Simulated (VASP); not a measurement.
# Dynamics of CsGdMnSe3 at finite temperature, part 2 of 3

Wanted: temperature, pressure and structure of CsGdMnSe3 along a short trajectory. The start is a cell from a database of measured crystal structures.

VASP 6.6.1; PBE, spin-polarised from a ferromagnetic start, 4f electrons in the core; plane waves and PAW (Gd_3, Cs_sv, Se, Mn).

Still holding for the runs below: The data set Gd_3 holds the 4f electrons frozen in the core, so no f bands or f moments appear. The magnetic state follows from one typed start and may not be the lowest.

So far. Step 2 (Relax the host): The run ended after 21 ionic steps, 0.055 eV below its first step, once forces and stress met EDIFFG = -0.03.

## (3) Molecular dynamics

System of this step: CsGdMnSe3. The structure is orthorhombic, space group Cmcm (No. 63). The conventional cell has a = 4.265 Å, b = 16.221 Å, c = 11.164 Å, α = 90.00°, β = 90.00°, γ = 90.00°. Nearest to Gd lie 6 Se at 2.92 to 2.93 Å. Nearest to Cs lie 8 Se at 3.70 to 4.02 Å. Se has 2 Mn at 2.60 Å and 2 Gd at 2.93 Å and 2 Cs at 3.70 Å nearest. Nearest to Se lie 1 Mn at 2.48 Å and 2 Gd at 2.92 Å and 3 Cs at 3.79 to 4.02 Å. Nearest to Mn lie 4 Se at 2.48 to 2.60 Å. Farther neighbours and most contacts between anions are not listed.

Few k-points, a looser threshold and, at fixed cell, a modest cutoff make many steps affordable, at some cost in the accuracy of forces and more in that of pressure. The electronic smearing is set to the highest ionic temperature of the stage, and to no less than 300 K.

The input, INCAR:

```
SYSTEM = CsGdMnSe3
PREC = Normal
ENCUT = 230
EDIFF = 1E-04
NELM = 120
ISMEAR = -1
SIGMA = 0.1034
LREAL = Auto
ALGO = Fast
GGA = PE
NBANDS = 132
ISPIN = 2
MAGMOM = 0 0 0 0 0 0 0 0 0 0 0 0 0 0 0 0 0 0 0 0 4 4 4 4
LASPH = .TRUE.
LMAXMIX = 6
LWAVE = .FALSE.
LCHARG = .FALSE.
NCORE = 4
IBRION = 0
NSW = 250
POTIM = 2
TEBEG = 1200
TEEND = 1200
ISYM = 0
ISIF = 2
NELMIN = 4
MAXMIX = 40
NBLOCK = 1
RANDOM_SEED = 26689 0 0
NWRITE = 1
MDALGO = 5
CSVR_PERIOD = 20
```

The input, POSCAR:

```
CsGdMnSe3
1.0
    2.1326723908     -8.1103794364      0.0000000000
    4.2653447816     16.2207588728      0.0000000000
    0.0000000000      0.0000000000     11.1635862785
Gd Cs Se Mn
4 4 12 4
Direct
    0.0000000000      0.0000000000      0.0000000000
    0.0000000000      0.5000000000      0.0000000000
    0.0000000000      0.0000000000      0.5000000000
    0.0000000000      0.5000000000      0.5000000000
    0.7417446611      0.1291276694      0.2500000000
    0.7417446611      0.6291276694      0.2500000000
    0.2582553389      0.3708723306      0.7500000000
    0.2582553389      0.8708723306      0.7500000000
    0.0554929159      0.4722535420      0.2500000000
    0.0554929159      0.9722535421      0.2500000000
    0.9445070841      0.0277464579      0.7500000000
    0.9445070841      0.5277464579      0.7500000000
    0.6158432388      0.1920783806      0.9394851225
    0.6158432388      0.6920783806      0.9394851225
    0.3841567612      0.3079216194      0.4394851225
    0.3841567612      0.8079216194      0.4394851225
    0.3841567612      0.3079216194      0.0605148775
    0.3841567612      0.8079216194      0.0605148775
    0.6158432388      0.1920783806      0.5605148775
    0.6158432388      0.6920783806      0.5605148775
    0.4643489224      0.2678255388      0.2500000000
    0.4643489224      0.7678255388      0.2500000000
    0.5356510776      0.2321744612      0.7500000000
    0.5356510776      0.7321744612      0.7500000000
```

The input, KPOINTS:

```
Automatic mesh
0
Gamma
1 1 1
0 0 0
```

PAW data sets: Gd_3, Cs_sv, Se and Mn (PBE family, release 64).

Launch:

```console
> mpirun -np 4 vasp_gam
```

Log:

```text
[banner, memory and clock lines left out]
running    4 mpi-ranks, on    1 nodes
 distrk:  each k-point on    4 cores,    1 groups
 distr:  one band on    4 cores,    1 groups

 POSCAR found type information on POSCAR GdCsSeMn
 POSCAR found :  4 types and      24 ions
 LDA part: xc-table for (Slater+PW92), standard interpolation
 POSCAR, INCAR and KPOINTS ok, starting setup
 FFT: planning ... GRIDC
 FFT: planning ... GRID_SOFT
 FFT: planning ... GRID
 WAVECAR not read
 prediction of wavefunctions initialized - no I/O
 entering main loop
       N       E                     dE             d eps       ncg     rms          rms(c)
DAV:   1     0.105136667869E+04    0.10514E+04   -0.50370E+04   592   0.616E+02
DAV:   2     0.230852416530E+02   -0.10283E+04   -0.91812E+03   672   0.199E+02
DAV:   3    -0.132320361369E+03   -0.15541E+03   -0.14892E+03   688   0.772E+01
DAV:   4    -0.139868196077E+03   -0.75478E+01   -0.74700E+01   680   0.213E+01
DAV:   5    -0.140121356416E+03   -0.25316E+00   -0.25267E+00   728   0.350E+00    0.533E+01
RMM:   6    -0.156666738971E+03   -0.16545E+02   -0.17139E+02   528   0.326E+01    0.745E+01
RMM:   7    -0.129605973814E+03    0.27061E+02   -0.38446E+01   529   0.163E+01    0.336E+01
RMM:   8    -0.131258507167E+03   -0.16525E+01   -0.47058E+00   529   0.384E+00    0.158E+01
RMM:   9    -0.130592375106E+03    0.66613E+00   -0.30175E+00   543   0.359E+00    0.843E+00
RMM:  10    -0.130268725503E+03    0.32365E+00   -0.10230E+00   584   0.205E+00    0.614E+00
RMM:  11    -0.130112856660E+03    0.15587E+00   -0.43474E-01   540   0.106E+00    0.377E+00
RMM:  12    -0.130075311496E+03    0.37545E-01   -0.50231E-01   558   0.108E+00    0.111E+00
RMM:  13    -0.130078444114E+03   -0.31326E-02   -0.56814E-02   573   0.387E-01    0.664E-01
RMM:  14    -0.130080900527E+03   -0.24564E-02   -0.13773E-02   562   0.212E-01    0.375E-01
RMM:  15    -0.130081631820E+03   -0.73129E-03   -0.85438E-03   530   0.161E-01    0.173E-01
RMM:  16    -0.130082060143E+03   -0.42832E-03   -0.27772E-03   542   0.862E-02    0.123E-01
RMM:  17    -0.130082097177E+03   -0.37034E-04   -0.37093E-04   424   0.356E-02
      1 T=  1302. E= -.12621088E+03 F= -.13008210E+03 E0= -.13003410E+03  EK= 0.38712E+01 SP= 0.00E+00 SK= 0.00E+00 mag=     19.746
 bond charge predicted
       N       E                     dE             d eps       ncg     rms          rms(c)
DAV:   1    -0.130023822126E+03    0.58238E-01   -0.48668E+00   592   0.475E+00    0.168E+00
RMM:   2    -0.130061306987E+03   -0.37485E-01   -0.18670E-01   528   0.107E+00    0.829E-01
RMM:   3    -0.130071963399E+03   -0.10656E-01   -0.32274E-02   561   0.500E-01    0.349E-01
RMM:   4    -0.130072429645E+03   -0.46625E-03   -0.71606E-03   589   0.215E-01    0.273E-01
RMM:   5    -0.130072416554E+03    0.13090E-04   -0.14479E-03   529   0.918E-02    0.218E-01
RMM:   6    -0.130072303628E+03    0.11293E-03   -0.48656E-04   474   0.505E-02    0.947E-02
RMM:   7    -0.130072318552E+03   -0.14924E-04   -0.26025E-04   423   0.370E-02
      2 T=  1342. E= -.12608146E+03 F= -.13007232E+03 E0= -.13002476E+03  EK= 0.39909E+01 SP= 0.00E+00 SK= 0.00E+00 mag=     19.747
[... from here on, the cycles between the ionic steps are left out ...]
      5 T=  1442. E= -.12562786E+03 F= -.12991382E+03 E0= -.12986604E+03  EK= 0.42860E+01 SP= 0.00E+00 SK= 0.00E+00 mag=     19.746
      9 T=  1803. E= -.12398110E+03 F= -.12934272E+03 E0= -.12929192E+03  EK= 0.53616E+01 SP= 0.00E+00 SK= 0.00E+00 mag=     19.723
     13 T=  1367. E= -.12438621E+03 F= -.12845115E+03 E0= -.12839461E+03  EK= 0.40649E+01 SP= 0.00E+00 SK= 0.00E+00 mag=     19.683
     17 T=  1090. E= -.12460972E+03 F= -.12784898E+03 E0= -.12778913E+03  EK= 0.32393E+01 SP= 0.00E+00 SK= 0.00E+00 mag=     19.660
     21 T=   857. E= -.12509485E+03 F= -.12764166E+03 E0= -.12758299E+03  EK= 0.25468E+01 SP= 0.00E+00 SK= 0.00E+00 mag=     19.675
     25 T=  1116. E= -.12418330E+03 F= -.12750077E+03 E0= -.12744643E+03  EK= 0.33175E+01 SP= 0.00E+00 SK= 0.00E+00 mag=     19.713
     29 T=  1240. E= -.12351979E+03 F= -.12720712E+03 E0= -.12715776E+03  EK= 0.36873E+01 SP= 0.00E+00 SK= 0.00E+00 mag=     19.750
     33 T=  1199. E= -.12326281E+03 F= -.12682654E+03 E0= -.12678242E+03  EK= 0.35637E+01 SP= 0.00E+00 SK= 0.00E+00 mag=     19.790
     37 T=  1071. E= -.12332010E+03 F= -.12650557E+03 E0= -.12646557E+03  EK= 0.31855E+01 SP= 0.00E+00 SK= 0.00E+00 mag=     19.816
     41 T=   914. E= -.12361275E+03 F= -.12632915E+03 E0= -.12629201E+03  EK= 0.27164E+01 SP= 0.00E+00 SK= 0.00E+00 mag=     19.836
     45 T=  1147. E= -.12288135E+03 F= -.12629171E+03 E0= -.12625648E+03  EK= 0.34104E+01 SP= 0.00E+00 SK= 0.00E+00 mag=     19.848
     49 T=  1142. E= -.12290269E+03 F= -.12629775E+03 E0= -.12626350E+03  EK= 0.33951E+01 SP= 0.00E+00 SK= 0.00E+00 mag=     19.854
     53 T=   979. E= -.12336077E+03 F= -.12627248E+03 E0= -.12623840E+03  EK= 0.29117E+01 SP= 0.00E+00 SK= 0.00E+00 mag=     19.855
     57 T=  1121. E= -.12289524E+03 F= -.12622776E+03 E0= -.12619369E+03  EK= 0.33325E+01 SP= 0.00E+00 SK= 0.00E+00 mag=     19.854
     61 T=   766. E= -.12389284E+03 F= -.12617153E+03 E0= -.12613700E+03  EK= 0.22787E+01 SP= 0.00E+00 SK= 0.00E+00 mag=     19.849
     65 T=   797. E= -.12378958E+03 F= -.12615855E+03 E0= -.12612307E+03  EK= 0.23690E+01 SP= 0.00E+00 SK= 0.00E+00 mag=     19.839
     69 T=   812. E= -.12375640E+03 F= -.12617029E+03 E0= -.12613277E+03  EK= 0.24139E+01 SP= 0.00E+00 SK= 0.00E+00 mag=     19.824
     73 T=  1030. E= -.12311348E+03 F= -.12617504E+03 E0= -.12613315E+03  EK= 0.30616E+01 SP= 0.00E+00 SK= 0.00E+00 mag=     19.792
     77 T=  1201. E= -.12258014E+03 F= -.12615140E+03 E0= -.12610152E+03  EK= 0.35713E+01 SP= 0.00E+00 SK= 0.00E+00 mag=     19.727
     81 T=   994. E= -.12313557E+03 F= -.12609117E+03 E0= -.12603053E+03  EK= 0.29556E+01 SP= 0.00E+00 SK= 0.00E+00 mag=     19.631
     85 T=   989. E= -.12306736E+03 F= -.12600682E+03 E0= -.12593571E+03  EK= 0.29395E+01 SP= 0.00E+00 SK= 0.00E+00 mag=     19.525
     89 T=  1026. E= -.12282727E+03 F= -.12587869E+03 E0= -.12579985E+03  EK= 0.30514E+01 SP= 0.00E+00 SK= 0.00E+00 mag=     19.439
     93 T=   974. E= -.12281977E+03 F= -.12571478E+03 E0= -.12563276E+03  EK= 0.28950E+01 SP= 0.00E+00 SK= 0.00E+00 mag=     19.408
     97 T=  1041. E= -.12258597E+03 F= -.12567983E+03 E0= -.12560110E+03  EK= 0.30939E+01 SP= 0.00E+00 SK= 0.00E+00 mag=     19.458
    101 T=  1039. E= -.12275124E+03 F= -.12584002E+03 E0= -.12577161E+03  EK= 0.30888E+01 SP= 0.00E+00 SK= 0.00E+00 mag=     19.579
    105 T=  1020. E= -.12299740E+03 F= -.12603100E+03 E0= -.12597695E+03  EK= 0.30336E+01 SP= 0.00E+00 SK= 0.00E+00 mag=     19.711
    109 T=   930. E= -.12332897E+03 F= -.12609439E+03 E0= -.12605335E+03  EK= 0.27654E+01 SP= 0.00E+00 SK= 0.00E+00 mag=     19.809
    113 T=  1119. E= -.12269415E+03 F= -.12602013E+03 E0= -.12598876E+03  EK= 0.33260E+01 SP= 0.00E+00 SK= 0.00E+00 mag=     19.867
    117 T=  1078. E= -.12259484E+03 F= -.12580115E+03 E0= -.12577506E+03  EK= 0.32063E+01 SP= 0.00E+00 SK= 0.00E+00 mag=     19.895
    121 T=  1357. E= -.12153743E+03 F= -.12557232E+03 E0= -.12554765E+03  EK= 0.40349E+01 SP= 0.00E+00 SK= 0.00E+00 mag=     19.902
    125 T=  1488. E= -.12102441E+03 F= -.12544905E+03 E0= -.12542401E+03  EK= 0.44246E+01 SP= 0.00E+00 SK= 0.00E+00 mag=     19.900
    129 T=  1423. E= -.12121224E+03 F= -.12544401E+03 E0= -.12541816E+03  EK= 0.42318E+01 SP= 0.00E+00 SK= 0.00E+00 mag=     19.896
    133 T=  1208. E= -.12186898E+03 F= -.12546073E+03 E0= -.12543429E+03  EK= 0.35918E+01 SP= 0.00E+00 SK= 0.00E+00 mag=     19.893
    137 T=   954. E= -.12261572E+03 F= -.12545115E+03 E0= -.12542455E+03  EK= 0.28354E+01 SP= 0.00E+00 SK= 0.00E+00 mag=     19.891
    141 T=   991. E= -.12248877E+03 F= -.12543517E+03 E0= -.12540919E+03  EK= 0.29464E+01 SP= 0.00E+00 SK= 0.00E+00 mag=     19.893
    145 T=  1161. E= -.12199616E+03 F= -.12544655E+03 E0= -.12542175E+03  EK= 0.34504E+01 SP= 0.00E+00 SK= 0.00E+00 mag=     19.899
    149 T=   961. E= -.12261978E+03 F= -.12547683E+03 E0= -.12545351E+03  EK= 0.28570E+01 SP= 0.00E+00 SK= 0.00E+00 mag=     19.907
    153 T=  1079. E= -.12232743E+03 F= -.12553666E+03 E0= -.12551469E+03  EK= 0.32092E+01 SP= 0.00E+00 SK= 0.00E+00 mag=     19.914
    157 T=  1219. E= -.12198473E+03 F= -.12560770E+03 E0= -.12558659E+03  EK= 0.36230E+01 SP= 0.00E+00 SK= 0.00E+00 mag=     19.919
    161 T=  1399. E= -.12149735E+03 F= -.12565521E+03 E0= -.12563413E+03  EK= 0.41579E+01 SP= 0.00E+00 SK= 0.00E+00 mag=     19.920
    165 T=  1217. E= -.12204995E+03 F= -.12566812E+03 E0= -.12564608E+03  EK= 0.36182E+01 SP= 0.00E+00 SK= 0.00E+00 mag=     19.915
    169 T=  1066. E= -.12254707E+03 F= -.12571776E+03 E0= -.12569428E+03  EK= 0.31707E+01 SP= 0.00E+00 SK= 0.00E+00 mag=     19.909
    173 T=   834. E= -.12336483E+03 F= -.12584334E+03 E0= -.12581837E+03  EK= 0.24785E+01 SP= 0.00E+00 SK= 0.00E+00 mag=     19.901
    177 T=  1035. E= -.12297585E+03 F= -.12605198E+03 E0= -.12602504E+03  EK= 0.30761E+01 SP= 0.00E+00 SK= 0.00E+00 mag=     19.889
    181 T=  1310. E= -.12237698E+03 F= -.12627057E+03 E0= -.12624056E+03  EK= 0.38936E+01 SP= 0.00E+00 SK= 0.00E+00 mag=     19.871
    185 T=  1392. E= -.12225841E+03 F= -.12639589E+03 E0= -.12636096E+03  EK= 0.41375E+01 SP= 0.00E+00 SK= 0.00E+00 mag=     19.840
    189 T=  1357. E= -.12233657E+03 F= -.12636945E+03 E0= -.12632776E+03  EK= 0.40329E+01 SP= 0.00E+00 SK= 0.00E+00 mag=     19.797
    193 T=  1203. E= -.12264802E+03 F= -.12622407E+03 E0= -.12617329E+03  EK= 0.35760E+01 SP= 0.00E+00 SK= 0.00E+00 mag=     19.735
    197 T=  1208. E= -.12247473E+03 F= -.12606625E+03 E0= -.12600632E+03  EK= 0.35915E+01 SP= 0.00E+00 SK= 0.00E+00 mag=     19.666
    201 T=  1341. E= -.12205528E+03 F= -.12604068E+03 E0= -.12597466E+03  EK= 0.39854E+01 SP= 0.00E+00 SK= 0.00E+00 mag=     19.607
    205 T=  1192. E= -.12267744E+03 F= -.12622134E+03 E0= -.12615458E+03  EK= 0.35439E+01 SP= 0.00E+00 SK= 0.00E+00 mag=     19.582
    209 T=  1264. E= -.12278898E+03 F= -.12654795E+03 E0= -.12648504E+03  EK= 0.37590E+01 SP= 0.00E+00 SK= 0.00E+00 mag=     19.606
    213 T=  1700. E= -.12184799E+03 F= -.12690095E+03 E0= -.12684488E+03  EK= 0.50530E+01 SP= 0.00E+00 SK= 0.00E+00 mag=     19.665
    217 T=  1608. E= -.12235195E+03 F= -.12713287E+03 E0= -.12708462E+03  EK= 0.47809E+01 SP= 0.00E+00 SK= 0.00E+00 mag=     19.735
    221 T=  1309. E= -.12329283E+03 F= -.12718435E+03 E0= -.12714222E+03  EK= 0.38915E+01 SP= 0.00E+00 SK= 0.00E+00 mag=     19.788
    225 T=  1300. E= -.12326130E+03 F= -.12712500E+03 E0= -.12708639E+03  EK= 0.38637E+01 SP= 0.00E+00 SK= 0.00E+00 mag=     19.817
    229 T=  1379. E= -.12291934E+03 F= -.12701811E+03 E0= -.12697996E+03  EK= 0.40988E+01 SP= 0.00E+00 SK= 0.00E+00 mag=     19.821
    233 T=  1299. E= -.12305294E+03 F= -.12691573E+03 E0= -.12687577E+03  EK= 0.38628E+01 SP= 0.00E+00 SK= 0.00E+00 mag=     19.809
    237 T=  1089. E= -.12361209E+03 F= -.12684898E+03 E0= -.12680646E+03  EK= 0.32369E+01 SP= 0.00E+00 SK= 0.00E+00 mag=     19.791
    241 T=  1119. E= -.12353821E+03 F= -.12686487E+03 E0= -.12682047E+03  EK= 0.33267E+01 SP= 0.00E+00 SK= 0.00E+00 mag=     19.778
    245 T=  1424. E= -.12274309E+03 F= -.12697650E+03 E0= -.12693128E+03  EK= 0.42334E+01 SP= 0.00E+00 SK= 0.00E+00 mag=     19.775
    249 T=  1677. E= -.12211835E+03 F= -.12710461E+03 E0= -.12705870E+03  EK= 0.49863E+01 SP= 0.00E+00 SK= 0.00E+00 mag=     19.772
Information: wavefunction orthogonal band  132  0.8943
 bond charge predicted
 prediction of wavefunctions
       N       E                     dE             d eps       ncg     rms          rms(c)
DAV:   1    -0.127117110042E+03   -0.12591E-01   -0.32660E-02   904   0.193E+00    0.114E-01
RMM:   2    -0.127118749095E+03   -0.16391E-02   -0.16448E-02   545   0.215E-01    0.951E-02
RMM:   3    -0.127119152454E+03   -0.40336E-03   -0.33604E-03   545   0.102E-01    0.741E-02
RMM:   4    -0.127119221239E+03   -0.68785E-04   -0.58886E-04   385   0.446E-02
    250 T=  1572. E= -.12244545E+03 F= -.12711922E+03 E0= -.12707301E+03  EK= 0.46738E+01 SP= 0.00E+00 SK= 0.00E+00 mag=     19.771
 bond charge predicted
 prediction of wavefunctions
 wavefunctions rotated
```

Wall time 29 min (4 MPI ranks of Intel Xeon 6975P-C (Granite Rapids), shared host); peak memory 0.87 GiB.

[end of part 2 of 3]

[Lines on the potential files, build, host, timing and source positions are cut from VASP's logs without a mark.]

[Logs are printed without paths, hosts, clocks, repeated set-up lines and the standing remarks that a program may print on its own settings, such as how far it seeks lower states.]

[Hosts, paths, dates, database ids (printed as entryN), source tags and the programs' standing remarks are cut or masked in the printed files.]

[Runs that stopped without an error message from VASP are left out.]
